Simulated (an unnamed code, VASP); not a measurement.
# Si24O49 (start site: O_i (6-fold void)): VASP beside the unnamed code

Aim: how closely do two programs agree when they are given the same cell, functional and k mesh? The cell is taken from a series of runs on this material, whose earlier steps may have relaxed, scaled, displaced or heated it; both programs get it as it stands.

Main program and level: unnamed code; plane waves, with VASP 6.6.1 beside it; HSE06.

### Step 1. Starting point

The cell holds 73 atoms: 24 Si and 49 O. Cell: a = 9.896 Å, b = 9.896 Å, c = 10.882 Å, α = 90.0°, β = 90.0°, γ = 120.0°. It derives from SiO2 (SiO2 (P3_221)). Nearest the centre at fractional (0.463, 0.174, 0.405): O30 at 2.10 Å, Si3 at 2.20 Å, O38 at 2.24 Å, O49 at 2.24 Å, O35 at 2.35 Å, O28 at 2.35 Å, O57 at 2.49 Å, Si13 at 2.64 Å. The cell carries charge +1.

Coordinates:

```cif
data_structure
_symmetry_space_group_name_H-M 'P 1'
_symmetry_Int_Tables_number 1
_cell_length_a 9.8965
_cell_length_b 9.8965
_cell_length_c 10.8825
_cell_angle_alpha 90.000
_cell_angle_beta 90.000
_cell_angle_gamma 120.000
_cell_volume 923.04
loop_
_atom_site_label
_atom_site_type_symbol
_atom_site_fract_x
_atom_site_fract_y
_atom_site_fract_z
_atom_site_occupancy
Si1 Si 0.99992 0.23366 0.15970 1
Si2 Si 0.26779 0.26160 0.99984 1
Si3 Si 0.23897 0.99316 0.32934 1
Si4 Si 0.99000 0.22998 0.67094 1
Si5 Si 0.22944 0.24785 0.49226 1
Si6 Si 0.23175 0.99121 0.83624 1
Si7 Si 0.00271 0.73261 0.15934 1
Si8 Si 0.26935 0.75975 0.99626 1
Si9 Si 0.22707 0.49823 0.32824 1
Si10 Si 0.99791 0.73327 0.66697 1
Si11 Si 0.25976 0.75871 0.49957 1
Si12 Si 0.24231 0.49639 0.82942 1
Si13 Si 0.50606 0.23997 0.16814 1
Si14 Si 0.76258 0.25983 0.99773 1
Si15 Si 0.73977 0.00070 0.32964 1
Si16 Si 0.50207 0.22311 0.67723 1
Si17 Si 0.76351 0.26372 0.49408 1
Si18 Si 0.72565 0.99219 0.83653 1
Si19 Si 0.50173 0.73170 0.16834 1
Si20 Si 0.76032 0.75777 0.00056 1
Si21 Si 0.74450 0.50512 0.32921 1
Si22 Si 0.49985 0.73215 0.66285 1
Si23 Si 0.77325 0.77216 0.49697 1
Si24 Si 0.73680 0.49790 0.83332 1
O25 O 0.06966 0.37000 0.26255 1
O26 O 0.26857 0.41056 0.43695 1
O27 O 0.13685 0.20810 0.10561 1
O28 O 0.20427 0.12116 0.39402 1
O29 O 0.42845 0.29126 0.06093 1
O30 O 0.37640 0.07932 0.23075 1
O31 O 0.07940 0.36586 0.76998 1
O32 O 0.29766 0.42012 0.93468 1
O33 O 0.11401 0.18941 0.60529 1
O34 O 0.20914 0.12647 0.89628 1
O35 O 0.41033 0.29357 0.56964 1
O36 O 0.35717 0.06630 0.72275 1
O37 O 0.08160 0.86517 0.26440 1
O38 O 0.29264 0.92076 0.43834 1
O39 O 0.13205 0.70179 0.09689 1
O40 O 0.19936 0.62789 0.39287 1
O41 O 0.42665 0.78773 0.06231 1
O42 O 0.36907 0.57321 0.23222 1
O43 O 0.07128 0.85853 0.77759 1
O44 O 0.30057 0.92205 0.93592 1
O45 O 0.12903 0.70406 0.60561 1
O46 O 0.21755 0.63106 0.88881 1
O47 O 0.41982 0.78508 0.55893 1
O48 O 0.37300 0.56665 0.72192 1
O49 O 0.57927 0.37371 0.27300 1
O50 O 0.79762 0.42650 0.43548 1
O51 O 0.63961 0.21287 0.10885 1
O52 O 0.71009 0.13300 0.38918 1
O53 O 0.92501 0.28336 0.04966 1
O54 O 0.87047 0.07453 0.22349 1
O55 O 0.57348 0.35937 0.77509 1
O56 O 0.79544 0.42091 0.93466 1
O57 O 0.62010 0.20289 0.59279 1
O58 O 0.69280 0.12320 0.89477 1
O59 O 0.91609 0.28795 0.56570 1
O60 O 0.86068 0.07206 0.73377 1
O61 O 0.57906 0.86542 0.27227 1
O62 O 0.80250 0.93325 0.43709 1
O63 O 0.63074 0.69824 0.10797 1
O64 O 0.72603 0.64411 0.38906 1
O65 O 0.92428 0.78988 0.05708 1
O66 O 0.87305 0.57220 0.22173 1
O67 O 0.56882 0.86186 0.77022 1
O68 O 0.78216 0.91661 0.94119 1
O69 O 0.63617 0.71259 0.59911 1
O70 O 0.70345 0.62571 0.89443 1
O71 O 0.93049 0.80062 0.56365 1
O72 O 0.86105 0.57122 0.72291 1
O73 O 0.52745 0.42910 0.53051 1
```

### Step 2. The unnamed code: single point, HSE06

The unnamed code runs on its PAW soft_1 files.

A single point takes one fixed geometry, so differences don't come from the geometry; what else differs is listed under the comparison.

Contents of input.yaml:

```yaml
crystal:
  checkpoint: "../qp1_M1.hrelax.run"
  host: checkpoint
total_charge: 1
basis:
  ecutwfc: 420
  xc_grid: 2
hamiltonian:
  xc: hse06
  pseudopotentials: { kind: paw, paw: { folder: soft_1 } }
kpoints:
  mp_grid: { grid: [1, 1, 1] }
magnetization:
  spin_polarized: true
  initial_magnetization: 1
  spin_locking: { lock_magnetization: hard }
scf:
  occupations: { method: fixed }
  max_iter: 80
output:
  forces: true
  charged_corrections:
    epsilon: [2.49, 2.49, 2.52]
    static_epsilon: [4.63, 4.63, 4.85]
    defect_position: [0.463281, 0.173531, 0.405135]
  eigenvalues: true
  eigenstates: { localisation: true }
  populations: true
  efg: {}
  write_density: true
  write_potential: true
  volumetric_format: npy
checkpoint:
  read: "../qp1_M1.hrelax.run"
  write: "../qp1_M1.hyb.run"
  compress: false
  write_wavefunctions: false
  write_every: 100000
```

Launch:

```console
> dft run input.yaml --threads 8 --pin off --max-ram 18841MiB --backend cpu --events-out ev --progress --plain --runs-dir out
```

Numbers of over 12 decimals in the logs are rounded to 6 here.

Log:

```text
crystal.checkpoint: the structure is that of <dir>, a `relax` run, at its step 19: its result, under hse06 at a charge of 1 e; 73 atoms read, 0 with a starting moment; crystal.structure_sha256 for this input is
exact exchange: scf.exx.singularity resolves to wigner_seitz, which cuts the screened interaction at the faces of the exchange supercell's Wigner-Seitz cell, so that each pair interacts once, at the shortest of its separations (the periodic images that this leaves out come, for a point-like exchange hole, to about 0.009 eV on a filled level). The cut falls within the interaction's reach, and what an exchange supercel [...]
Engine: dft, aarch64-unknown-linux-gnu
Pseudopotentials: kind: paw
Pseudopotential: Si, paw, valence charge 4, recommended cutoff 420 eV (normal), soft_1/Si.paw
Pseudopotential: O, paw, valence charge 6, recommended cutoff 420 eV (normal), soft_1/O.paw
Functional definition: HSE06
  parameter a = 0.25
  parameter omega = 0.11/bohr
  exchange = pbe_x - a*pbe_x_sr(omega) + a*exact_x_sr(omega)
  correlation = pbe_c
davidson cushion auto → on  (no smearing: the cushion is to keep the highest requested band from converging to the state above it; pin scf.eigensolver.cushion to override)
Crystal: 73 atoms, lattice volume = 923.038 Å³
Basis set: ecut = 420 eV, 18049 PW (Γ), exchange–correlation on 144×144×150 points (8 copies of the dense FFT grid, shifted against one another)
Bands: 268, of which v1, the nominal top of the filled ones, is band 195 counted from 1 (194 counted from 0)
Symmetry: 1 space group operations
Space group: P1 (ITA 1), of the structure as read, at distance tolerance 9.7e-5 Å
Magnetic group: BNS 1.1 (UNI 1), of the structure as read, at distance tolerance 9.7e-5 Å
k-points: 1
Non-local potential: Si, projectors of the file, l = 0: 2, l = 1: 2, l = 2: 1
Non-local potential: O, projectors of the file, l = 0: 2, l = 1: 2, l = 2: 1
PAW form: soft (Blöchl's): semilocal exchange-correlation on the pseudo side does not see the compensation charge
PAW frozen core: Si, regenerated for the run's functional, and the local potential with it (the file was generated under x = pbe(κ = 0.804, μ = 0.219515), c = pbe(β = 0.066725))
PAW frozen core: O, regenerated for the run's functional, and the local potential with it (the file was generated under x = pbe(κ = 0.804, μ = 0.219515), c = pbe(β = 0.066725))
PAW one-centre angular grid: Si, 110 points (default); XC on 64 Gauss nodes
PAW one-centre angular grid: O, 110 points (default); XC on 96 Gauss nodes
Initial density: read from a saved state, or passed on in memory by an earlier SCF of this step, an earlier step, the calling program or the single point that the run made first
Stability of the state it starts from, as read at its close in the collinear treatment: not read, because the functional holds exact exchange (a hybrid, or Hartree-Fock), whose exchange loop this test does not read (fock_operator); its run was given moments
Starting moments: Σ|m| = 1 μB on 73 of 73 sites; this step starts from the density that it was given
Initial wavefunctions: those read from a saved state, or passed on in memory by an earlier step or the calling program
Functional: x = pbe(κ = 0.804, μ = 0.219515) + 0.25 (exact − pbe) at short range (hse, ω = 0.207870 Å⁻¹), c = pbe(β = 0.066725); HSE06 as pw.x's `hse` composes it (authors' and Libxc's form: `xc: wpbeh`)
Exchange kernel: α = 0.2500, screened, ω = 0.2079 Å⁻¹, Wigner–Seitz truncation, v(0) = 894.8054 eV·Å³, q-mesh 1×1×1, nearest image of the exchange supercell L = 9.90 Å, pair-density grid 45×45×54, without the augmentation charges, whose exchange is taken in its separable form (sized by the pseudopotential files, 60×60×75 at the most), smooth part of the exchange summed in real space on grids 60×54×64 (short range) and 39×42×54 (long range)
Frozen-core exchange: fock
iter 1 solved again at ethr=1.00e-12 eV; its pass at ethr=1.00e-1 eV (dr2=3.85e-9 eV) is discarded
[...]
atom  72  O  V_zz =    +9.440698   η = 0.1967   by run symmetry: allowed
            electrostatic potential = -619.111280 V   contact ρ = 2153.319871 e/Å³   contact ρ_s (e/Å³): all electrons -0.000478, valence -0.000558
  atom  73  O  V_zz =   -34.922049   η = 0.5539   by run symmetry: allowed
            electrostatic potential = -616.069549 V   contact ρ = 2166.057514 e/Å³   contact ρ_s (e/Å³): all electrons +0.534934, valence +1.686030
--- Charged-cell corrections in eV (Makov–Payne, q = +1.000 e, ε = [2.490, 2.490, 2.520] of the electrons, [4.630, 4.630, 4.850] with the ions) ---
  F (periodic)     = -43151.161440  (uncorrected; the corrections below are reported, never added to it)
  E_corr1          = +0.838576  (monopole, q²α_M/2ε̄L, of the cell on which ε is isotropic)
  F Makov-Payne    = n/a  (the rows are of the electrons' constant alone; dft place-levels tells what screens the charge)
  no potential alignment in this run, which stands beside a crystal: run the host's input off dft write-host-input, and read the two finished runs by dft place-levels (neither reads a slab, a wire or a sheet, whose cell leaves a vacuum)
--- Band table (eV) ---
  k-point 0 ↑: bands = [... 191 lower, 1.0580, 1.1162, 1.1262, 1.1427, 8.8101, 9.5532, 10.5992, 10.6685, ... 69 higher]
  k-point 0 ↓: bands = [... 191 lower, 1.1171, 1.1291, 1.1434, 4.6209, 8.8235, 9.9678, 10.6043, 10.7202, ... 69 higher]
--- Löwdin populations: 73 sites ---
  site symbol       q [e]    m [muB]
     0     Si      2.1971    -0.0000
     1     Si      2.1956    -0.0000
     2     Si      2.1896    -0.0001
     3      O      6.7848    -0.0000
     4      O      6.7710    -0.0005
     5      O      6.7851     0.0000
     6      O      6.7691     0.0027
     7      O      6.7848     0.0001
     8      O      6.7823    -0.0000
     9     Si      2.1921    -0.0000
    10     Si      2.1877    -0.0033
    11     Si      2.1926    -0.0000
    12      O      6.7813    -0.0000
    13      O      6.7847     0.0000
    14      O      6.7664     0.0020
    15      O      6.7846     0.0000
    16      O      6.2367     0.1736
    17      O      6.7699    -0.0005
    18     Si      2.1955     0.0000
    19     Si      2.1958    -0.0000
    20     Si      2.1915    -0.0001
    21      O      6.7831     0.0001
    22      O      6.7862     0.0000
    23      O      6.7847    -0.0000
[...]
65     Si      2.1924    -0.0001
    66      O      6.7855     0.0005
    67      O      6.7829     0.0000
    68      O      6.7813     0.0192
    69      O      6.7815     0.0000
    70      O      6.7848     0.0001
    71      O      6.7830    -0.0000
    72      O      6.0256     0.7968
  spilling = 0.013643 (of n_electrons = 389.000000)
```

Wall time 1.8 min (8 threads of Arm Neoverse V2, shared host); peak memory 2.5 GiB.

(Part 1 of 2 ends here.)

[Lines on the potential files, build, host, timing and source positions are cut from VASP's logs without a mark.]

[Logs are printed without paths, hosts, clocks, repeated set-up lines and the standing remarks that a program may print on its own settings, such as how far it seeks lower states.]

[Hosts, paths, dates, database ids (printed as entryN), source tags and the programs' standing remarks are cut or masked in the printed files.]

[VASP runs that did not converge can be left out without a line of their own.]
